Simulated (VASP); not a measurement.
## Lattice vibrations of HfO2

Wanted: whether HfO2 is dynamically stable, and its vibrational spectrum. The start is a cell from a database of measured crystal structures.

Method: LDA; plane waves and PAW (Hf, O), in VASP 6.6.1.

This is a report of a sequence of runs, with most program output left out.

### Step 1. Set-up

The structure is cubic, space group Fm-3m (No. 225). The conventional cell has a = 5.115 Å, b = 5.115 Å, c = 5.115 Å, α = 90.00°, β = 90.00°, γ = 90.00°. Hf has 8 O at 2.21 Å nearest. Nearest to O lie 4 Hf at 2.21 Å. Farther neighbours and most contacts between anions are not listed.

Structure file:

```cif
data_structure
_symmetry_space_group_name_H-M 'Fm-3m'
_symmetry_Int_Tables_number 225
_cell_length_a 5.1150
_cell_length_b 5.1150
_cell_length_c 5.1150
_cell_angle_alpha 90.000
_cell_angle_beta 90.000
_cell_angle_gamma 90.000
_cell_volume 133.82
loop_
_atom_site_label
_atom_site_type_symbol
_atom_site_symmetry_multiplicity
_atom_site_Wyckoff_symbol
_atom_site_fract_x
_atom_site_fract_y
_atom_site_fract_z
_atom_site_occupancy
Hf1 Hf 4 a 0.00000 0.00000 0.00000 1
O1 O 8 c 0.25000 0.25000 0.75000 1
```

### Step 2. Relax the host

First cell and atoms are relaxed at a raised cutoff, so that later runs start from this functional's own cell.

The input, INCAR:

```
SYSTEM = HfO2
PREC = Accurate
ENCUT = 520
EDIFF = 1E-06
NELM = 120
ISMEAR = 0
SIGMA = 0.05
LREAL = .FALSE.
ALGO = Normal
GGA = CA
NBANDS = 14
LASPH = .TRUE.
LORBIT = 11
LWAVE = .FALSE.
LCHARG = .FALSE.
KPAR = 4
IBRION = 2
NSW = 40
ISIF = 3
EDIFFG = -0.02
POTIM = 0.4
```

The input, POSCAR:

```
HfO2
1.0
    0.0000000000      2.5575000000      2.5575000000
    2.5575000000      0.0000000000      2.5575000000
    2.5575000000      2.5575000000      0.0000000000
Hf O
1 2
Direct
    0.0000000000      0.0000000000      0.0000000000
    0.7500000000      0.7500000000      0.7500000000
    0.2500000000      0.2500000000      0.2500000000
```

The input, KPOINTS:

```
Automatic mesh
0
Gamma
6 6 6
0 0 0
```

Potentials, in the order of the species: Hf and O (LDA family, release 64).

On the command line:

```sh
mpirun -np 4 vasp_std
```

Elapsed: 11 s, on 4 MPI ranks of Intel Xeon Platinum 8559C (Emerald Rapids), shared host; peak memory 0.57 GiB; 39 s of CPU time.

The gap is read on the k-mesh alone, so it is an upper bound where the band edges lie off the mesh. The data set Hf keeps the semicore shell frozen, which is cheaper and a little less accurate. The run keeps the 48 symmetry operations of its start, so it cannot find a distortion of lower symmetry.

Step by step:

| step | energy less that of the first step (eV) | largest force (eV/Å) | pressure (GPa) | volume (Å³) |
| --- | --- | --- | --- | --- |
| 1 | 0.0000 | 0.0000 | -20.90 | 33.46 |
| 2 | 0.0817 | 0.0000 | 34.16 | 28.13 |
| 3 | -0.1840 | 0.0000 | -0.49 | 30.88 |
| 4 | -0.1841 | 0.0000 | 0.00 | 30.83 |

| conventional cell, symmetrised | before | after | change |
| --- | --- | --- | --- |
| a (Å) | 5.115 | 4.978 | -2.7 % |
| b (Å) | 5.115 | 4.978 | -2.7 % |
| c (Å) | 5.115 | 4.978 | -2.7 % |
| volume (Å³/atom) | 11.15 | 10.28 | -7.8 % |

Final coordinates:

```xyz
3
Lattice="0.0000 2.4888 2.4888 2.4888 0.0000 2.4888 2.4888 2.4888 0.0000" Properties=species:S:1:pos:R:3 pbc="T T T"
Hf    0.0000    0.0000    0.0000
O     3.7332    3.7332    3.7332
O     1.2444    1.2444    1.2444
```

A gap read on the k-mesh alone can miss the band edges.

Numbers from this step:

| Item | Value |
| --- | --- |
| electronic cycles | 32 |
| electrons | 16 |
| free energy (TOTEN) | -33.20 eV |
| Fermi energy | 5.165 eV |
| pressure | 0.001659 GPa |
| metallic | no |
| gap on the k-mesh | 3.718 eV |
| least direct gap on the k-mesh | 3.718 eV |

The run ended after 4 ionic steps, 0.184 eV below its first step, once forces and stress met EDIFFG = -0.02.

### Step 3. Relax the host again, on a new basis

The volume changed by more than 5 %, so the plane waves of the start no longer fit; a second relaxation removes that error.

Changes to INCAR since step 2:

```diff
@@ -17,3 +17,3 @@
 IBRION = 2
-NSW = 40
+NSW = 30
 ISIF = 3
```

The input, POSCAR:

```
HfO2
1.0
    0.0000000000      2.4888173355      2.4888173355
    2.4888173355      0.0000000000      2.4888173355
    2.4888173355      2.4888173355      0.0000000000
Hf O
1 2
Direct
    0.0000000000      0.0000000000      0.0000000000
    0.7500000000      0.7500000000      0.7500000000
    0.2500000000      0.2500000000      0.2500000000
```

The input, KPOINTS:

```
Automatic mesh
0
Gamma
7 7 7
0 0 0
```

On the command line:

```sh
mpirun -np 4 vasp_std
```

Run time: 5 s. Hardware: 4 MPI ranks; peak memory 0.54 GiB; 15 s of CPU time.

Little changed from the start: no atom moved by 0.005 Å and no cell edge by 0.1 %.

Numbers from this step:

| Item | Value |
| --- | --- |
| electronic cycles | 12 |
| free energy (TOTEN) | -33.19 eV |
| Fermi energy | 5.050 eV |
| pressure | 0.07527 GPa |
| gap on the k-mesh | 3.868 eV |
| least direct gap on the k-mesh | 4.109 eV |

The start already met the threshold, so nothing moved.

### Step 4. Tight relaxation

Force constants are second derivatives, so residual forces and stress must first be far smaller than in an ordinary relaxation. Mesh or cutoff differ from the step before, as the input shows, which can move the cell too.

The input, INCAR:

```
SYSTEM = HfO2
PREC = Accurate
ENCUT = 480
EDIFF = 1E-08
NELM = 120
ISMEAR = 0
SIGMA = 0.05
LREAL = .FALSE.
ALGO = Fast
GGA = CA
NBANDS = 14
LASPH = .TRUE.
LORBIT = 11
LWAVE = .FALSE.
LCHARG = .FALSE.
KPAR = 4
IBRION = 1
NSW = 30
ISIF = 3
EDIFFG = -0.002
POTIM = 0.4
```

POSCAR is that of step 3.

The input, KPOINTS:

```
Automatic mesh
0
Gamma
9 9 9
0 0 0
```

On the command line:

```sh
mpirun -np 4 vasp_std
```

It took 15 s on 4 MPI ranks; peak memory 0.56 GiB.

Little changed from the start: no atom moved by 0.005 Å and no cell edge by 0.1 %.

This step gave:

```yaml
electronic_cycles: 30
free_energy_toten: -33.20 eV
fermi_energy: 5.066 eV
pressure: -0.004810 GPa
gap_on_the_k_mesh: 3.829 eV
least_direct_gap_on_the_k_mesh: 3.969 eV
```

The run ended after 3 ionic steps, 0.000 eV below its first step, once forces and stress met EDIFFG = -0.002.

### Step 5. Born charges and dielectric tensor

In a polar insulator long-range dipole fields split longitudinal from transverse optical modes; these two tensors supply that term.

The input, INCAR:

```
SYSTEM = HfO2
PREC = Accurate
ENCUT = 480
EDIFF = 1E-08
NELM = 120
ISMEAR = 0
SIGMA = 0.05
LREAL = .FALSE.
ALGO = Normal
GGA = CA
NBANDS = 14
LASPH = .TRUE.
LWAVE = .FALSE.
LCHARG = .FALSE.
KPAR = 4
LEPSILON = .TRUE.
```

The input, POSCAR:

```
HfO2
1.0
    0.0000000000      2.4882886518      2.4882886518
    2.4882886518      0.0000000000      2.4882886518
    2.4882886518      2.4882886518      0.0000000000
Hf O
1 2
Direct
    0.0000000000      0.0000000000      0.0000000000
    0.7500000000      0.7500000000      0.7500000000
    0.2500000000      0.2500000000      0.2500000000
```

KPOINTS is that of step 4.

On the command line:

```sh
mpirun -np 4 vasp_std
```

It took 53 s on 4 MPI ranks; peak memory 0.86 GiB; 3.5 min of CPU time.

Energies printed during the response cycles are not total energies of the cell.

This step gave:

```yaml
pressure: -0.01499 GPa
```

Electronic dielectric tensor with local fields:

```
5.17 0.00 0.00
0.00 5.17 0.00
0.00 0.00 5.17
```

Born effective charge (e), principal values of the symmetric part by kind of site:

| atom | atoms with these values | low | middle | high | mean |
| --- | --- | --- | --- | --- | --- |
| Hf1 | 1 | 5.59 | 5.59 | 5.59 | 5.59 |
| O2 | 2 | -2.79 | -2.79 | -2.79 | -2.79 |

In full for O2:

```
-2.79  0.00  0.00
 0.00 -2.79  0.00
 0.00  0.00 -2.79
```

### Step 6. Force constants in the supercell

System of this step: HfO2. The structure is cubic, space group Fm-3m (No. 225). Conventional cell: a = 4.977 Å, b = 4.977 Å, c = 4.977 Å, α = 90.00°, β = 90.00°, γ = 90.00°. Hf has 8 O at 2.15 Å nearest. O has 4 Hf at 2.15 Å nearest. Farther neighbours and most contacts between anions are not listed.

Each independent atom is moved by 0.015 Å both ways; the forces give the force constants out to half the supercell.

The input, INCAR:

```
SYSTEM = HfO2
PREC = Accurate
ENCUT = 480
EDIFF = 1E-07
NELM = 120
ISMEAR = 0
SIGMA = 0.05
LREAL = .FALSE.
ALGO = Fast
GGA = CA
NBANDS = 88
LASPH = .TRUE.
LWAVE = .FALSE.
LCHARG = .FALSE.
KPAR = 4
IBRION = 6
NSW = 1
NFREE = 2
POTIM = 0.015
ISIF = 0
ADDGRID = .TRUE.
```

The input, POSCAR:

```
HfO2
1.0
    0.0000000000      4.9765773036      4.9765773036
    4.9765773036      0.0000000000      4.9765773036
    4.9765773036      4.9765773036      0.0000000000
Hf O
8 16
Direct
    0.0000000000      0.0000000000      0.0000000000
    0.0000000000      0.0000000000      0.5000000000
    0.0000000000      0.5000000000      0.0000000000
    0.0000000000      0.5000000000      0.5000000000
    0.5000000000      0.0000000000      0.0000000000
    0.5000000000      0.0000000000      0.5000000000
    0.5000000000      0.5000000000      0.0000000000
    0.5000000000      0.5000000000      0.5000000000
    0.3750000000      0.3750000000      0.3750000000
    0.3750000000      0.3750000000      0.8750000000
    0.3750000000      0.8750000000      0.3750000000
    0.3750000000      0.8750000000      0.8750000000
    0.8750000000      0.3750000000      0.3750000000
    0.8750000000      0.3750000000      0.8750000000
    0.8750000000      0.8750000000      0.3750000000
    0.8750000000      0.8750000000      0.8750000000
    0.1250000000      0.1250000000      0.1250000000
    0.1250000000      0.1250000000      0.6250000000
    0.1250000000      0.6250000000      0.1250000000
    0.1250000000      0.6250000000      0.6250000000
    0.6250000000      0.1250000000      0.1250000000
    0.6250000000      0.1250000000      0.6250000000
    0.6250000000      0.6250000000      0.1250000000
    0.6250000000      0.6250000000      0.6250000000
```

The input, KPOINTS:

```
Automatic mesh
0
Gamma
3 3 3
0 0 0
```

On the command line:

```sh
mpirun -np 4 vasp_std
```

The job ended after 6.2 min (4 MPI ranks; peak memory 2.2 GiB; 25 min of CPU time).

The last energy, forces, stress and levels in OUTCAR belong to the last displaced cell, not to the cell of POSCAR.

This step gave:

```yaml
electrons: 128
lowest_frequency: -194.0 cm⁻¹
highest_frequency: 729.7 cm⁻¹
dynamically_stable: no
```

With the long-range dipole term. Phonon branches along the path, in cm⁻¹:

| point | branch 1 | branch 2 | branch 3 | branch 4 | branch 5 | branch 6 | branch 7 | branch 8 | branch 9 |
| --- | --- | --- | --- | --- | --- | --- | --- | --- | --- |
| Γ | 0 | 0 | 0 | 274 | 274 | 614 | 614 | 614 | 656 |
| 0.47 of the way | 80 | 80 | 193 | 316 | 316 | 449 | 611 | 611 | 692 |
| X | -194 | 110 | 110 | 271 | 343 | 343 | 591 | 591 | 730 |
| 0.47 of the way | -117 | 112 | 137 | 252 | 319 | 394 | 571 | 611 | 714 |
| W | 114 | 199 | 199 | 220 | 222 | 499 | 499 | 665 | 666 |
| 0.53 of the way | 113 | 145 | 170 | 224 | 306 | 444 | 546 | 632 | 689 |
| K | 110 | 112 | 159 | 231 | 375 | 386 | 575 | 607 | 697 |
| 0.47 of the way | 106 | 112 | 180 | 307 | 454 | 510 | 518 | 628 | 642 |
| Γ | 0 | 0 | 0 | 274 | 274 | 614 | 614 | 614 | 656 |
| 0.47 of the way | 86 | 86 | 144 | 360 | 360 | 579 | 579 | 581 | 639 |
| L | 100 | 100 | 210 | 433 | 433 | 532 | 549 | 549 | 624 |
| 0.53 of the way | 107 | 150 | 207 | 313 | 411 | 436 | 558 | 614 | 656 |
| U | 110 | 112 | 159 | 231 | 375 | 386 | 575 | 607 | 697 |
| 0.53 of the way | 113 | 154 | 173 | 222 | 295 | 452 | 541 | 636 | 687 |
| W | 114 | 199 | 199 | 220 | 222 | 499 | 499 | 665 | 666 |
| 0.53 of the way | 107 | 153 | 206 | 343 | 351 | 478 | 535 | 636 | 644 |
| L | 100 | 100 | 210 | 433 | 433 | 532 | 549 | 549 | 624 |
| 0.53 of the way | 107 | 150 | 207 | 313 | 411 | 436 | 558 | 614 | 656 |
| K | 110 | 112 | 159 | 231 | 375 | 386 | 575 | 607 | 697 |
| jump to U | 110 | 112 | 159 | 231 | 375 | 386 | 575 | 607 | 697 |
| 0.47 of the way | -147 | 111 | 128 | 258 | 352 | 357 | 587 | 596 | 719 |
| X | -194 | 110 | 110 | 271 | 343 | 343 | 591 | 591 | 730 |

The phonon density of states has structure finer than the step of the table below, so its rows give means over 25 cm⁻¹, whole bins alone (the curve runs from -218 to 756 cm⁻¹). Peaks (cm⁻¹: height): 109.8: 0.0692, 205.9: 0.0301, 340.6: 0.0174, 611.5: 0.0328.

Table of phonon density of states by frequency; means over each step:

| frequency (cm⁻¹) | phonon density of states (states/cm⁻¹/cell) |
| --- | --- |
| -200 | 3.4e-5 |
| -175 | 2.8e-4 |
| -150 | 3.8e-4 |
| -125 | 3.8e-4 |
| -100 | 3.9e-4 |
| -75 | 2.7e-4 |
| -50 | 2.4e-4 |
| -25 | 1.2e-4 |
| 0 | 1.0e-5 |
| 25 | 3.7e-4 |
| 50 | 0.00174 |
| 75 | 0.00707 |
| 100 | 0.0405 |
| 125 | 0.0178 |
| 150 | 0.0124 |
| 175 | 0.0112 |
| 200 | 0.0213 |
| 225 | 0.0109 |
| 250 | 0.00738 |
| 275 | 0.00528 |
| 300 | 0.00999 |
| 325 | 0.0150 |
| 350 | 0.0144 |
| 375 | 0.0113 |
| 400 | 0.0113 |
| 425 | 0.0114 |
| 450 | 0.00883 |
| 475 | 0.00983 |
| 500 | 0.00591 |
| 525 | 0.00955 |
| 550 | 0.0140 |
| 575 | 0.0139 |
| 600 | 0.0228 |
| 625 | 0.0235 |
| 650 | 0.0193 |
| 675 | 0.0113 |
| 700 | 0.00713 |
| 725 | 0.00245 |

### Step 7. Summary of results

```yaml
highest_frequency: 730 cm⁻¹
lowest_frequency: -194 cm⁻¹
```

In words: The spectrum reaches 730 cm⁻¹, and its lowest point lies at -194 cm⁻¹. Imaginary modes (printed as negative) make the structure unstable in the harmonic picture at these settings. Where their wave vectors fit the supercell they are computed directly; elsewhere they may come from the interpolation. Frequencies between the wave vectors that fit the supercell are interpolated. The relaxed cell's volume lies -7.9 % from the database cell's, so the frequencies belong to that other cell.

[Lines on the potential files, build, host, timing and source positions are cut from VASP's logs without a mark.]

[Logs are printed without paths, hosts, clocks, repeated set-up lines and the standing remarks that a program may print on its own settings, such as how far it seeks lower states.]

[Hosts, paths, dates, database ids (printed as entryN), source tags and the programs' standing remarks are cut or masked in the printed files.]

[Runs that stopped without an error message from VASP are left out.]
